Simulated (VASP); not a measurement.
# AlP (F-43m) in VASP: settings compared

AlP is run at these levels: PBE, HF; tasks: single point.

All numbers are computed with VASP 6.6.1; they aren't measurements. Logs are shortened: lines on timing, memory, paths and dates and some standing lists are left out, and cuts for length are marked.

## (1) The cell of the first run

The structure is cubic, space group F-43m (No. 216). The conventional cell has a = 5.508 Å, b = 5.508 Å, c = 5.508 Å, α = 90.00°, β = 90.00°, γ = 90.00°. Within 3.2 Å of Al (site symmetry -43m) lie 4 P at 2.38 Å. P (site symmetry -43m) has 4 Al at 2.38 Å within 3.2 Å.

## (2) Single point, PBE

File INCAR:

```
  PREC = Accurate
  ENCUT = 500
  EDIFF = 1E-6
  ISMEAR = 0
  SIGMA = 0.01
  LREAL = False
  LASPH = True
  NELM = 120
  ALGO = Normal
  ISIF = 2
  LWAVE = False
  LCHARG = False
  GGA = PE
  NBANDS = 11
  GGA_COMPAT = False
  LUSENCCL = False
```

File KPOINTS:

```
regular mesh
0
Gamma
  6 6 6
```

File POSCAR:

```
AlP
1.0
    0.0000000000      2.7538345361      2.7538345361
    2.7538345361      0.0000000000      2.7538345361
    2.7538345361      2.7538345361      0.0000000000
Al P
1 1
Direct
    0.0000000000      0.0000000000      0.0000000000
    0.7500000000      0.7500000000      0.7500000000
```

Potentials or basis: VASP PAW PBE potentials, release 64 (Al, P).

The run is started by

```sh
$ cat potpaw_PBE.64/Al/POTCAR potpaw_PBE.64/P/POTCAR > POTCAR
$ mpirun -np 1 vasp_std > vasp.out
```

OUTCAR:

```text
PREC = Accurate
   ENCUT = 500
   EDIFF = 1E-6
   ISMEAR = 0
   LREAL = False
   LASPH = True
   NELM = 120
   ISIF = 2
   GGA = PE

 ion  position               nearest neighbor table
   1  0.000  0.000  0.000-   2 2.38   2 2.38   2 2.38   2 2.38
   2  0.750  0.750  0.750-   1 2.38   1 2.38   1 2.38   1 2.38

  LATTYP: Found a face centered cubic cell.
 ALAT       =     5.5076690722

  Lattice vectors:

 A1 = (   0.0000000000,   2.7538345361,   2.7538345361)
 A2 = (   2.7538345361,   0.0000000000,   2.7538345361)
 A3 = (   2.7538345361,   2.7538345361,   0.0000000000)

Analysis of symmetry for initial positions (statically):
=====================================================================
 Subroutine PRICEL returns:
 Original cell was already a primitive cell.

 Routine SETGRP: Setting up the symmetry group for a
 face centered cubic supercell.

 Subroutine GETGRP returns: Found 24 space group operations
 (whereof 24 operations were pure point group operations)
 out of a pool of 48 trial point group operations.

The static configuration has the point symmetry T_d .

Analysis of symmetry for dynamics (positions and initial velocities):
=====================================================================
 Subroutine PRICEL returns:
 Original cell was already a primitive cell.

 Routine SETGRP: Setting up the symmetry group for a
 face centered cubic supercell.

 Subroutine GETGRP returns: Found 24 space group operations
 (whereof 24 operations were pure point group operations)
 out of a pool of 48 trial point group operations.

The dynamic configuration has the point symmetry T_d .

 Subroutine INISYM returns: Found 24 space group operations
 (whereof 24 operations are pure point group operations),
 and found     1 'primitive' translations

----------------------------------------------------------------------------------------

                                     Primitive cell

  volume of cell :      41.7680

  direct lattice vectors                    reciprocal lattice vectors
     0.000000000  2.753834536  2.753834536    -0.181565012  0.181565012  0.181565012
     2.753834536  0.000000000  2.753834536     0.181565012 -0.181565012  0.181565012
     2.753834536  2.753834536  0.000000000     0.181565012  0.181565012 -0.181565012

  length of vectors
     3.894510149  3.894510149  3.894510149     0.314479825  0.314479825  0.314479825

  position of ions in fractional coordinates (direct lattice)
     0.000000000  0.000000000  0.000000000
     0.750000000  0.750000000  0.750000000

  ion indices of the primitive-cell ions
   primitive index   ion index
                 1           1
                 2           2

----------------------------------------------------------------------------------------

 KPOINTS: regular mesh

Automatic generation of k-mesh.
 Grid dimensions read from file:
 generate k-points for:    6    6    6

 Generating k-lattice:

  Cartesian coordinates                     Fractional coordinates (reciprocal lattice)
    -0.030260835  0.030260835  0.030260835     0.166666667  0.000000000  0.000000000
     0.030260835 -0.030260835  0.030260835     0.000000000  0.166666667  0.000000000
     0.030260835  0.030260835 -0.030260835     0.000000000  0.000000000  0.166666667

  Length of vectors
     0.052413304  0.052413304  0.052413304

  Shift w.r.t. Gamma in fractional coordinates (k-lattice)
     0.000000000  0.000000000  0.000000000

 Subroutine IBZKPT returns following result:
 ===========================================

 Found     16 irreducible k-points:

 Following reciprocal coordinates:
            Coordinates               Weight
  0.000000  0.000000  0.000000      1.000000
  0.166667  0.000000  0.000000      8.000000
  0.333333  0.000000  0.000000      8.000000
  0.500000  0.000000  0.000000      4.000000
  0.166667  0.166667  0.000000      6.000000
  0.333333  0.166667  0.000000     24.000000
[... 8 lines left out ...]
 -0.333333  0.333333  0.166667     24.000000
 -0.333333  0.500000  0.166667     12.000000
   k-points           NKPTS =     16   k-points in BZ     NKDIM =     16   number of bands    NBANDS=     11
   number of dos      NEDOS =    301   number of ions     NIONS =      2
   total plane-waves  NPLWV =  21952
   dimension x,y,z NGX =    28 NGY =   28 NGZ =   28
   dimension x,y,z NGXF=    56 NGYF=   56 NGZF=   56
   ions per type =               1   1
   NGX,Y,Z   is equivalent  to a cutoff of  11.95, 11.95, 11.95 a.u.
   NGXF,Y,Z  is equivalent  to a cutoff of  23.90, 23.90, 23.90 a.u.
 SYSTEM =  unknown system
   PREC   = accura    normal or accurate (medium, high low for compatibility)
   ISTART =      0    job   : 0-new  1-cont  2-samecut
   ICHARG =      2    charge: 1-file 2-atom 10-const
   ISPIN  =      1    spin polarized calculation?
   LNONCOLLINEAR =      F non collinear calculations
   LSORBIT =      F    spin-orbit coupling
   LASPH  =      T    aspherical Exc in radial PAW
   ENCUT  =  500.0 eV  36.75 Ry    6.06 a.u.   7.10  7.10  7.10*2*pi/ulx,y,z
   NELM   =    120;   NELMIN=  2; NELMDL= -5     # of ELM steps
   EDIFF  = 0.1E-05   stopping-criterion for ELM
   LREAL  =      F    real-space projection
   EDIFFG = 0.1E-04   stopping-criterion for IOM
   NSW    =      0    number of steps for IOM
   IBRION =     -1    ionic relax: 0-MD 1-quasi-New 2-CG
   NFREE  =      0    steps in history (QN), initial steepest desc. (CG)
   ISIF   =      2    stress and relaxation
   ISYM   =      2    0-nonsym 1-usesym 2-fastsym
   POTIM  = 0.5000    time-step for ionic-motion
   TEBEG  =    0.0;   TEEND  =   0.0 temperature during run
   PSTRESS=    0.0 pullay stress
   NELECT =       8.0000    total number of electrons
   NUPDOWN=      -1.0000    fix difference up-down
   EMIN   =  10.00;   EMAX   =-10.00  energy-range for DOS
   EFERMI =   0.00;   METHOD = LEGACY
   ISMEAR =     0;   SIGMA  =   0.01  broadening in eV -4-tet -1-fermi 0-gaus
   EFERMI_NEDOS =   21; number of points for ismear=-14 and -15
   IALGO  =     38    algorithm
   IMIX   =      4    mixing-type and parameters
     AMIX     =   0.40;   BMIX     =  1.00
     AMIX_MAG =   1.60;   BMIX_MAG =  1.00
  volume/ion in A,a.u.               =      20.88       140.93
  Fermi-wavevector in a.u.,A,eV,Ry     =   0.943678  1.783292 12.116361  0.890527
  Thomas-Fermi vector in A             =   2.071408
   LORBIT       =      0    0 simple, 1 ext, 2 COOP (PROOUT), +10 PAW based schemes
   GGA     = PE    functional components
   LHFCALC =     F    Hartree Fock is set to
   AEXX    =    0.0000 exact exchange contribution
   IVDW    =     0    specifies the selected vdW correction
   LEPSILON=     F    determine dielectric tensor
   LRPA    =     F    only Hartree local field effects (RPA)
 non-spin polarized calculation
 Gauss-broadening in eV      SIGMA  =   0.01
  energy-cutoff  :      500.00
  volume of cell :       41.77
 maximum number of plane-waves:      1068
   NGX = 15   NGY = 15   NGZ = 15

 number of electron       8.0000001 magnetization

 Free energy of the ion-electron system (eV)
  ---------------------------------------------------
  ext. energy  EPLUGINS =         0.00000000
  ---------------------------------------------------
  free energy    TOTEN  =       -10.36934661 eV

  energy without entropy =      -10.36934661  energy(sigma->0) =      -10.36934661

 E-fermi :   4.3937     XC(G=0):  -9.1059

 val. band max:        4.3488129383   @ k =   0.0000   0.0000   0.0000
 cond. band min:       5.9759566419   @ k =   0.5000   0.5000   0.0000
 fundamental gap:      1.6271437035
 Fermi energy:         4.3936660756

 k-point     1 :       0.0000    0.0000    0.0000
  band No.  band energies     occupation
      1      -7.0094      2.00000
      2       4.3488      2.00000
      3       4.3488      2.00000
      4       4.3488      2.00000
      5       7.4317      0.00000
      6       8.8708      0.00000
      7       8.8708      0.00000
      8       8.8708      0.00000
      9      13.1512      0.00000
     10      13.1512      0.00000
     11      14.4569      0.00000

 k-point     2 :       0.1667    0.0000    0.0000
  band No.  band energies     occupation
      1      -6.7154      2.00000
      2       2.4960      2.00000
      3       4.1120      2.00000
      4       4.1120      2.00000
      5       7.8472      0.00000
      6       9.2964      0.00000
      7       9.2964      0.00000
      8       9.8722      0.00000
      9      12.5228      0.00000
     10      12.5228      0.00000
     11      15.0885      0.00000

 k-point     3 :       0.3333    0.0000    0.0000
  band No.  band energies     occupation
      1      -5.9534      2.00000
      2       0.0873      2.00000
      3       3.7477      2.00000
      4       3.7477      2.00000
      5       7.3005      0.00000
      6       9.3711      0.00000
      7       9.3711      0.00000
      8      12.1421      0.00000
      9      13.4195      0.00000
     10      13.4195      0.00000
     11      14.5385      0.00000

 k-point     4 :       0.5000    0.0000    0.0000
  band No.  band energies     occupation
      1      -5.3933      2.00000
      2      -1.0660      2.00000
      3       3.6003      2.00000
      4       3.6003      2.00000
      5       7.0644      0.00000
      6       9.1577      0.00000
      7       9.1577      0.00000
      8      12.5487      0.00000
      9      15.7951      0.00000
     10      15.7951      0.00000
     11      15.9709      0.00000
[... 127 lines left out ...]
 k-point    14 :       0.5000    0.3333    0.1667
  band No.  band energies     occupation
      1      -5.3519      2.00000
      2      -0.0165      2.00000
      3       1.7479      2.00000
      4       2.8028      2.00000
      5       8.1933      0.00000
      6       9.1323      0.00000
      7       9.7815      0.00000
      8      12.4577      0.00000
      9      13.5745      0.00000
     10      15.6764      0.00000
     11      17.5371      0.00000

 k-point    15 :      -0.3333    0.3333    0.1667
  band No.  band energies     occupation
      1      -4.9144      2.00000
      2      -0.5619      2.00000
      3       1.3043      2.00000
      4       2.4249      2.00000
      5       8.3887      0.00000
      6       9.2603      0.00000
      7      11.1325      0.00000
      8      11.9408      0.00000
      9      13.0924      0.00000
     10      16.1271      0.00000
     11      17.0851      0.00000

 k-point    16 :      -0.3333    0.5000    0.1667
  band No.  band energies     occupation
      1      -4.7220      2.00000
      2      -0.6206      2.00000
      3       1.5251      2.00000
      4       1.7612      2.00000
      5       7.6735      0.00000
      6       8.6211      0.00000
      7      11.8997      0.00000
      8      12.2427      0.00000
      9      15.3980      0.00000
     10      16.1607      0.00000
     11      17.4245      0.00000

------------------------ aborting loop because EDIFF is reached ----------------------------------------

  FORCE on cell =-STRESS in cart. coord.  units (eV):
  Direction    XX          YY          ZZ          XY          YZ          ZX
  --------------------------------------------------------------------------------------
  -------------------------------------------------------------------------------------
  Total       -0.0140388     -0.0140388     -0.0140388      0.0000000     -0.0000000     -0.0000000
  in kB       -0.5385152     -0.5385152     -0.5385152      0.0000000     -0.0000000     -0.0000000
  external PRESSURE =      -0.5385152 kB  Pullay stress =       0.0000000 kB

 VOLUME and BASIS-vectors are now :
 -----------------------------------------------------------------------------
  energy-cutoff  :      500.00
  volume of cell :       41.77
      direct lattice vectors                 reciprocal lattice vectors
     0.000000000  2.753834536  2.753834536    -0.181565012  0.181565012  0.181565012
     2.753834536  0.000000000  2.753834536     0.181565012 -0.181565012  0.181565012
     2.753834536  2.753834536  0.000000000     0.181565012  0.181565012 -0.181565012

 POSITION                                       TOTAL-FORCE (eV/Angst)
 -----------------------------------------------------------------------------------
      0.00000      0.00000      0.00000         0.000000      0.000000      0.000000
      4.13075      4.13075      4.13075        -0.000000     -0.000000     -0.000000
 -----------------------------------------------------------------------------------
    total drift:                                0.000000      0.000000      0.000000

  FREE ENERGIE OF THE ION-ELECTRON SYSTEM (eV)
  ---------------------------------------------------
  free  energy   TOTEN  =       -10.3693466054 eV

  energy  without entropy=      -10.3693466054  energy(sigma->0) =      -10.36934661
```

It took 16 s on 1 × NVIDIA H100 80GB with 1 thread of AMD EPYC 7R13 (Zen 3), shared host; peak memory 1.2 GiB.

Results:

- Free energy: -10.3693 eV
- Pressure: -0.1 GPa
- Band gap on the k mesh: 1.63 eV (least direct gap 3.08 eV)

Levels at points of the mesh, in eV from the valence-band top:
| k point | band 1 | band 2 | band 3 | band 4 | band 5 | band 6 | band 7 | band 8 |
| --- | --- | --- | --- | --- | --- | --- | --- | --- |
| (0.00, 0.00, 0.00) | -11.36 | 0.00 | 0.00 | 0.00 | 3.08 | 4.52 | 4.52 | 4.52 |
| (0.50, 0.00, 0.00) | -9.74 | -5.41 | -0.75 | -0.75 | 2.72 | 4.81 | 4.81 | 8.20 |
| (0.50, 0.50, 0.00) | -9.10 | -5.22 | -2.05 | -2.05 | 1.63 | 2.47 | 10.85 | 10.85 |

## (3) Single point, HF

This run uses another cell than the first one, of 20.49 Å³/atom.

File POSCAR:

```
AlP
1.0
    0.0000000000      2.7364837130      2.7364837130
    2.7364837130      0.0000000000      2.7364837130
    2.7364837130      2.7364837130      0.0000000000
Al P
1 1
Direct
    0.0000000000      0.0000000000      0.0000000000
    0.7500000000      0.7500000000      0.7500000000
```

File INCAR.step1:

```
PREC = Accurate
ENCUT = 400
EDIFF = 1E-5
ISMEAR = 0
SIGMA = 0.01
LREAL = F
LASPH = T
NELM = 120
ALGO = Normal
ISIF = 2
LWAVE = T
LCHARG = F
GGA = PE
NBANDS = 11
GGA_COMPAT = F
LUSENCCL = F
```

File INCAR.step2:

```
PREC = Accurate
ENCUT = 400
EDIFF = 1E-6
ISMEAR = 0
SIGMA = 0.01
LREAL = F
LASPH = T
NELM = 120
ALGO = Normal
ISIF = 2
LWAVE = F
LCHARG = F
GGA = PE
LHFCALC = T
AEXX = 1.0
ALDAC = 0.0
AGGAC = 0.0
PRECFOCK = Normal
ISTART = 1
NBANDS = 11
GGA_COMPAT = F
LUSENCCL = F
```

File KPOINTS:

```
regular mesh
0
Gamma
  4 4 4
```

Potentials or basis: VASP PAW PBE potentials, release 64 (Al, P).

The run is started by

```sh
$ cat potpaw_PBE.64/Al/POTCAR potpaw_PBE.64/P/POTCAR > POTCAR
$ cp INCAR.step1 INCAR
$ mpirun -np 1 vasp_std > vasp.out
$ cp INCAR.step2 INCAR
$ mpirun -np 1 vasp_std > vasp.out
```

It took 5.5 min on 1 × NVIDIA H100 80GB with 1 thread of AMD EPYC 7R13 (Zen 3), shared host; peak memory 1.2 GiB.

Results (log left out):

- Free energy: -19.5222 eV
- Pressure: 3.4 GPa
- Band gap on the k mesh: 8.03 eV (least direct gap 8.86 eV)

Levels at points of the mesh, in eV from the valence-band top:
```csv
k point,band 1,band 2,band 3,band 4,band 5,band 6,band 7,band 8,band 9
"(0.00, 0.00, 0.00)",-16.63,0.00,0.00,0.00,8.86,11.92,11.92,11.92,14.48
"(0.50, 0.00, 0.00)",-14.19,-7.99,-1.00,-1.00,8.29,12.15,12.15,15.73,16.52
"(0.50, 0.50, 0.00)",-13.12,-8.12,-2.78,-2.78,8.03,8.06,16.54,20.14,20.15
```

Caveat: the k points lie up to 0.50 Å⁻¹ apart; the PAW data sets were made with another functional, which shifts forces and pressure a little. A k mesh can miss the band edges.
